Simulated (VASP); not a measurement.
# NaWO3 (P4/mmm) in VASP: single point with r2SCAN

Aim: the single point of NaWO3 with r2SCAN.

All numbers are computed with VASP 6.6.1; they aren't measurements. Logs are shortened: lines on timing, memory, paths and dates and some standing lists are left out, and cuts for length are marked.

### 1 The cell of the first run

The structure is tetragonal, space group P4/mmm (No. 123). Conventional cell: a = 3.850 Å, b = 3.850 Å, c = 3.696 Å, α = 90.00°, β = 90.00°, γ = 90.00°. Within 3.5 Å of Na (site symmetry 4/mmm) lie 12 O at 2.67 to 2.72 Å and 8 W at 3.29 Å. Within 2.5 Å of W (site symmetry 4/mmm) lie 6 O at 1.85 to 1.93 Å. O (site symmetry 4/mmm) has 2 W at 1.85 Å within 2.5 Å. O (site symmetry mmm) has 2 W at 1.93 Å and 4 Na at 2.67 Å and 8 O at 2.67 to 2.72 Å within 2.8 Å.

### 2 Single point, r2SCAN (strain +0.000 along x and y, -0.040 along z)

POSCAR

```
NaWO3
1.0
    3.8500000000      0.0000000000      0.0000000000
    0.0000000000      3.8500000000      0.0000000000
    0.0000000000      0.0000000000      3.6960000000
Na W O
1 1 3
Direct
    0.0000000000      0.0000000000      0.0000000000
    0.5000000000      0.5000000000      0.5000000000
    0.5000000000      0.5000000000      0.0000000000
    0.0000000000      0.5000000000      0.5000000000
    0.5000000000      0.0000000000      0.5000000000
```

INCAR.step1

```
SYSTEM = NaWO3
ALGO = Normal ; EDIFF = 1E-4
ENCUT = 520 ; GGA = PE
ISMEAR = 0 ; LASPH = .TRUE.
LCHARG = .FALSE. ; LREAL = .FALSE.
LWAVE = .TRUE. ; NBANDS = 28
NELM = 80 ; PREC = Accurate
SIGMA = 0.15
```

INCAR.step2

```
SYSTEM = NaWO3
ALGO = Normal ; EDIFF = 1E-6
ENCUT = 520 ; ISIF = 2
ISMEAR = 0 ; ISTART = 1
LASPH = .TRUE. ; LCHARG = .FALSE.
LMIXTAU = .TRUE. ; LREAL = .FALSE.
LWAVE = .FALSE. ; METAGGA = R2SCAN
NBANDS = 28 ; NELM = 80
PREC = Accurate ; SIGMA = 0.15
```

KPOINTS

```
k-points
0
G
  12 12 12
  0 0 0
```

Potentials or basis: VASP PAW PBE potentials, release 64 (Na_pv, W_sv, O).

Started as:

```sh
> cat potpaw_PBE.64/Na_pv/POTCAR potpaw_PBE.64/W_sv/POTCAR potpaw_PBE.64/O/POTCAR > POTCAR
> cp INCAR.step1 INCAR
> mpirun -np 1 vasp_std > vasp.out
> cp INCAR.step2 INCAR
> mpirun -np 1 vasp_std > vasp.out
```

OUTCAR:

```text
SYSTEM = NaWO3
   EDIFF = 1E-6
   ENCUT = 520
   ISIF = 2
   ISMEAR = 0
   ISTART = 1
   LASPH = .TRUE.
   LREAL = .FALSE.
   METAGGA = R2SCAN
   NELM = 80
   PREC = Accurate

 ion  position               nearest neighbor table
   1  0.000  0.000  0.000-
   2  0.500  0.500  0.500-   3 1.85   3 1.85   5 1.93   4 1.93   5 1.93   4 1.93
   3  0.500  0.500  0.000-   2 1.85   2 1.85
   4  0.000  0.500  0.500-   2 1.93   2 1.93
   5  0.500  0.000  0.500-   2 1.93   2 1.93

  LATTYP: Found a simple tetragonal cell.
 ALAT       =     3.8500000000
 C/A-ratio  =     0.9600000000

  Lattice vectors:

 A1 = (   3.8500000000,   0.0000000000,   0.0000000000)
 A2 = (   0.0000000000,   3.8500000000,   0.0000000000)
 A3 = (   0.0000000000,   0.0000000000,   3.6960000000)

Analysis of symmetry for initial positions (statically):
=====================================================================
 Subroutine PRICEL returns:
 Original cell was already a primitive cell.

 Routine SETGRP: Setting up the symmetry group for a
 simple tetragonal supercell.

 Subroutine GETGRP returns: Found 16 space group operations
 (whereof 16 operations were pure point group operations)
 out of a pool of 16 trial point group operations.

The static configuration has the point symmetry D_4h.

Analysis of symmetry for dynamics (positions and initial velocities):
=====================================================================
 Subroutine PRICEL returns:
 Original cell was already a primitive cell.

 Routine SETGRP: Setting up the symmetry group for a
 simple tetragonal supercell.

 Subroutine GETGRP returns: Found 16 space group operations
 (whereof 16 operations were pure point group operations)
 out of a pool of 16 trial point group operations.

The dynamic configuration has the point symmetry D_4h.

 Subroutine INISYM returns: Found 16 space group operations
 (whereof 16 operations are pure point group operations),
 and found     1 'primitive' translations

----------------------------------------------------------------------------------------

                                     Primitive cell

  volume of cell :      54.7840

  direct lattice vectors                    reciprocal lattice vectors
     3.850000000  0.000000000  0.000000000     0.259740260  0.000000000  0.000000000
     0.000000000  3.850000000  0.000000000     0.000000000  0.259740260  0.000000000
     0.000000000  0.000000000  3.696000000     0.000000000  0.000000000  0.270562771

  length of vectors
     3.850000000  3.850000000  3.696000000     0.259740260  0.259740260  0.270562771

  position of ions in fractional coordinates (direct lattice)
     0.000000000  0.000000000  0.000000000
     0.500000000  0.500000000  0.500000000
     0.500000000  0.500000000  0.000000000
     0.000000000  0.500000000  0.500000000
     0.500000000  0.000000000  0.500000000

  ion indices of the primitive-cell ions
   primitive index   ion index
                 1           1
                 2           2
                 3           3
                 4           4
                 5           5

----------------------------------------------------------------------------------------

 KPOINTS: k-points

Automatic generation of k-mesh.
 Grid dimensions read from file:
 generate k-points for:   12   12   12

 Generating k-lattice:

  Cartesian coordinates                     Fractional coordinates (reciprocal lattice)
     0.021645022  0.000000000  0.000000000     0.083333333  0.000000000  0.000000000
     0.000000000  0.021645022  0.000000000     0.000000000  0.083333333  0.000000000
     0.000000000  0.000000000  0.022546898     0.000000000  0.000000000  0.083333333

  Length of vectors
     0.021645022  0.021645022  0.022546898

  Shift w.r.t. Gamma in fractional coordinates (k-lattice)
     0.000000000  0.000000000  0.000000000

 Subroutine IBZKPT returns following result:
 ===========================================

 Found    196 irreducible k-points:

 Following reciprocal coordinates:
            Coordinates               Weight
  0.000000  0.000000  0.000000      1.000000
  0.083333  0.000000  0.000000      4.000000
  0.166667  0.000000  0.000000      4.000000
  0.250000  0.000000  0.000000      4.000000
  0.333333  0.000000  0.000000      4.000000
  0.416667  0.000000  0.000000      4.000000
[... 16 lines left out ...]
  0.333333  0.333333  0.000000      4.000000
  0.416667  0.333333  0.000000      8.000000
 [... further k-points ...]
   k-points           NKPTS =    196   k-points in BZ     NKDIM =    196   number of bands    NBANDS=     28
   number of dos      NEDOS =    301   number of ions     NIONS =      5
   total plane-waves  NPLWV =  25200
   dimension x,y,z NGX =    30 NGY =   30 NGZ =   28
   dimension x,y,z NGXF=    60 NGYF=   60 NGZF=   56
   ions per type =               1   1   3
   NGX,Y,Z   is equivalent  to a cutoff of  12.95, 12.95, 12.59 a.u.
   NGXF,Y,Z  is equivalent  to a cutoff of  25.91, 25.91, 25.19 a.u.
 SYSTEM =  NaWO3
   PREC   = accura    normal or accurate (medium, high low for compatibility)
   ISTART =      1    job   : 0-new  1-cont  2-samecut
   ICHARG =      0    charge: 1-file 2-atom 10-const
   ISPIN  =      1    spin polarized calculation?
   LNONCOLLINEAR =      F non collinear calculations
   LSORBIT =      F    spin-orbit coupling
   LASPH  =      T    aspherical Exc in radial PAW
   ENCUT  =  520.0 eV  38.22 Ry    6.18 a.u.   7.16  7.16  6.87*2*pi/ulx,y,z
   NELM   =     80;   NELMIN=  2; NELMDL=  0     # of ELM steps
   EDIFF  = 0.1E-05   stopping-criterion for ELM
   LREAL  =      F    real-space projection
   EDIFFG = 0.1E-04   stopping-criterion for IOM
   NSW    =      0    number of steps for IOM
   IBRION =     -1    ionic relax: 0-MD 1-quasi-New 2-CG
   NFREE  =      0    steps in history (QN), initial steepest desc. (CG)
   ISIF   =      2    stress and relaxation
   ISYM   =      2    0-nonsym 1-usesym 2-fastsym
   POTIM  = 0.5000    time-step for ionic-motion
   TEBEG  =    0.0;   TEEND  =   0.0 temperature during run
   PSTRESS=    0.0 pullay stress
   NELECT =      39.0000    total number of electrons
   NUPDOWN=      -1.0000    fix difference up-down
   EMIN   =  10.00;   EMAX   =-10.00  energy-range for DOS
   EFERMI =   0.00;   METHOD = LEGACY
   ISMEAR =     0;   SIGMA  =   0.15  broadening in eV -4-tet -1-fermi 0-gaus
   EFERMI_NEDOS =   21; number of points for ismear=-14 and -15
   IALGO  =     38    algorithm
   IMIX   =      4    mixing-type and parameters
     AMIX     =   0.40;   BMIX     =  1.00
     AMIX_MAG =   1.60;   BMIX_MAG =  1.00
  volume/ion in A,a.u.               =      10.96        73.94
  Fermi-wavevector in a.u.,A,eV,Ry     =   1.461768  2.762342 29.072477  2.136767
  Thomas-Fermi vector in A             =   2.578061
   LORBIT       =      0    0 simple, 1 ext, 2 COOP (PROOUT), +10 PAW based schemes
   METAGGA = R2SCAN    functional components
   LHFCALC =     F    Hartree Fock is set to
   AEXX    =    0.0000 exact exchange contribution
   IVDW    =     0    specifies the selected vdW correction
   LEPSILON=     F    determine dielectric tensor
   LRPA    =     F    only Hartree local field effects (RPA)
 non-spin polarized calculation
 Gauss-broadening in eV      SIGMA  =   0.15
  energy-cutoff  :      520.00
  volume of cell :       54.78
 maximum number of plane-waves:      1492
 NGX is ok and might be reduce to    30
   NGX = 15   NGY = 15   NGZ = 13

 number of electron      39.0000017 magnetization

 Free energy of the ion-electron system (eV)
  ---------------------------------------------------
  ext. energy  EPLUGINS =         0.00000000
  ---------------------------------------------------
  free energy    TOTEN  =       -83.92045293 eV

  energy without entropy =      -83.91025553  energy(sigma->0) =      -83.91535423

 E-fermi :   6.9005     XC(G=0): -11.9043

 val. band max:        6.8998678948   @ k =   0.1667   0.0833   0.1667
 cond. band min:       6.9147596935   @ k =   0.2500   0.2500   0.0000
 fundamental gap:      0.0148917987
 Fermi energy:         6.9004712287

 k-point     1 :       0.0000    0.0000    0.0000
  band No.  band energies     occupation
      1     -71.4915      2.00000
      2     -35.2560      2.00000
      3     -35.1211      2.00000
      4     -35.1211      2.00000
      5     -19.1418      2.00000
      6     -19.1418      2.00000
[... 20 lines left out ...]
     27      15.6584      0.00000
     28      19.6454      0.00000

 k-point     2 :       0.0833    0.0000    0.0000
  band No.  band energies     occupation
      1     -71.4914      2.00000
      2     -35.2558      2.00000
      3     -35.1274      2.00000
      4     -35.1209      2.00000
      5     -19.1453      2.00000
      6     -19.1417      2.00000
[... 20 lines left out ...]
     27      15.7032      0.00000
     28      19.3189      0.00000

 k-point     3 :       0.1667    0.0000    0.0000
  band No.  band energies     occupation
      1     -71.4913      2.00000
      2     -35.2551      2.00000
      3     -35.1445      2.00000
      4     -35.1202      2.00000
      5     -19.1549      2.00000
      6     -19.1414      2.00000
[... 20 lines left out ...]
     27      16.0252      0.00000
     28      19.2386      0.00000

 k-point     4 :       0.2500    0.0000    0.0000
  band No.  band energies     occupation
      1     -71.4911      2.00000
      2     -35.2542      2.00000
      3     -35.1677      2.00000
      4     -35.1192      2.00000
      5     -19.1677      2.00000
      6     -19.1411      2.00000
[... 578 lines left out ...]
     27      16.8289      0.00000
     28      18.2719      0.00000

 k-point    23 :       0.3333    0.3333    0.0000
  band No.  band energies     occupation
      1     -71.4904      2.00000
      2     -35.2505      2.00000
      3     -35.1879      2.00000
      4     -35.1877      2.00000
      5     -19.1682      2.00000
      6     -19.1601      2.00000
[... 20 lines left out ...]
     27      15.9152      0.00000
     28      18.1791      0.00000

 k-point    24 :       0.4167    0.3333    0.0000
  band No.  band energies     occupation
      1     -71.4902      2.00000
      2     -35.2498      2.00000
      3     -35.2045      2.00000
      4     -35.1871      2.00000
      5     -19.1704      2.00000
      6     -19.1600      2.00000
[... 20 lines left out ...]
     27      16.0881      0.00000
     28      17.9187      0.00000

 [... further k-points ...]
[... 5 lines left out ...]
  --------------------------------------------------------------------------------------
  -------------------------------------------------------------------------------------
  Total        3.7871245      3.7871245     12.1307208      0.0000000      0.0000000     -0.0000000
  in kB      110.7558674    110.7558674    354.7674500      0.0000000      0.0000000     -0.0000000
  external PRESSURE =     192.0930616 kB  Pullay stress =       0.0000000 kB

 VOLUME and BASIS-vectors are now :
 -----------------------------------------------------------------------------
  energy-cutoff  :      520.00
  volume of cell :       54.78
      direct lattice vectors                 reciprocal lattice vectors
     3.850000000  0.000000000  0.000000000     0.259740260  0.000000000  0.000000000
     0.000000000  3.850000000  0.000000000     0.000000000  0.259740260  0.000000000
     0.000000000  0.000000000  3.696000000     0.000000000  0.000000000  0.270562771

 POSITION                                       TOTAL-FORCE (eV/Angst)
 -----------------------------------------------------------------------------------
      0.00000      0.00000      0.00000         0.000000      0.000000      0.000000
      1.92500      1.92500      1.84800         0.000000      0.000000      0.000000
      1.92500      1.92500      0.00000         0.000000      0.000000      0.000000
      0.00000      1.92500      1.84800         0.000000      0.000000      0.000000
      1.92500      0.00000      1.84800         0.000000      0.000000      0.000000
 -----------------------------------------------------------------------------------
    total drift:                                0.000000      0.000000     -0.000000

  FREE ENERGIE OF THE ION-ELECTRON SYSTEM (eV)
  ---------------------------------------------------
  free  energy   TOTEN  =       -83.9204529295 eV

  energy  without entropy=      -83.9102555313  energy(sigma->0) =      -83.91535423
```

Run time: 5.9 min. Hardware: 1 thread of Intel Xeon 6975P-C (Granite Rapids), shared host; peak memory 0.37 GiB.

What came out:

| Quantity | Value |
| --- | --- |
| Free energy | -83.9205 eV |
| Pressure | 19.2 GPa |
| Band gap on the k mesh | zero (an odd number of electrons rules out a gap without spin polarisation) |

Levels at points of the mesh, in eV from the Fermi level:
```tsv
k point	band 16	band 17	band 18	band 19	band 20	band 21	band 22	band 23
(0.00, 0.00, 0.00)	-4.72	-4.44	-4.44	-4.43	-1.69	-1.66	-1.66	2.61
(0.50, 0.00, 0.00)	-6.02	-5.34	-4.65	-4.51	-1.57	1.55	1.57	3.75
(0.50, 0.50, 0.00)	-6.02	-6.02	-5.40	-3.56	1.58	1.58	2.99	5.91
(0.00, 0.00, 0.50)	-6.13	-5.25	-4.51	-4.51	-1.56	2.21	2.21	3.36
(0.50, 0.00, 0.50)	-5.68	-5.62	-5.44	-3.62	1.62	2.25	3.46	4.80
(0.50, 0.50, 0.50)	-8.81	-3.60	-3.60	-3.53	3.05	3.50	3.50	5.31
```

Caveat: the cell differs from its parent crystal (strain +0.000 along x and y, -0.040 along z); the stress differs along the axes, from 11 to 35 GPa; the PAW data sets were made with another functional, which shifts forces and pressure a little; spin-orbit coupling is left out, which moves the levels of the heavy elements; an odd number of electrons without spin polarisation forces a metal; a magnetic or distorted state may lie lower.
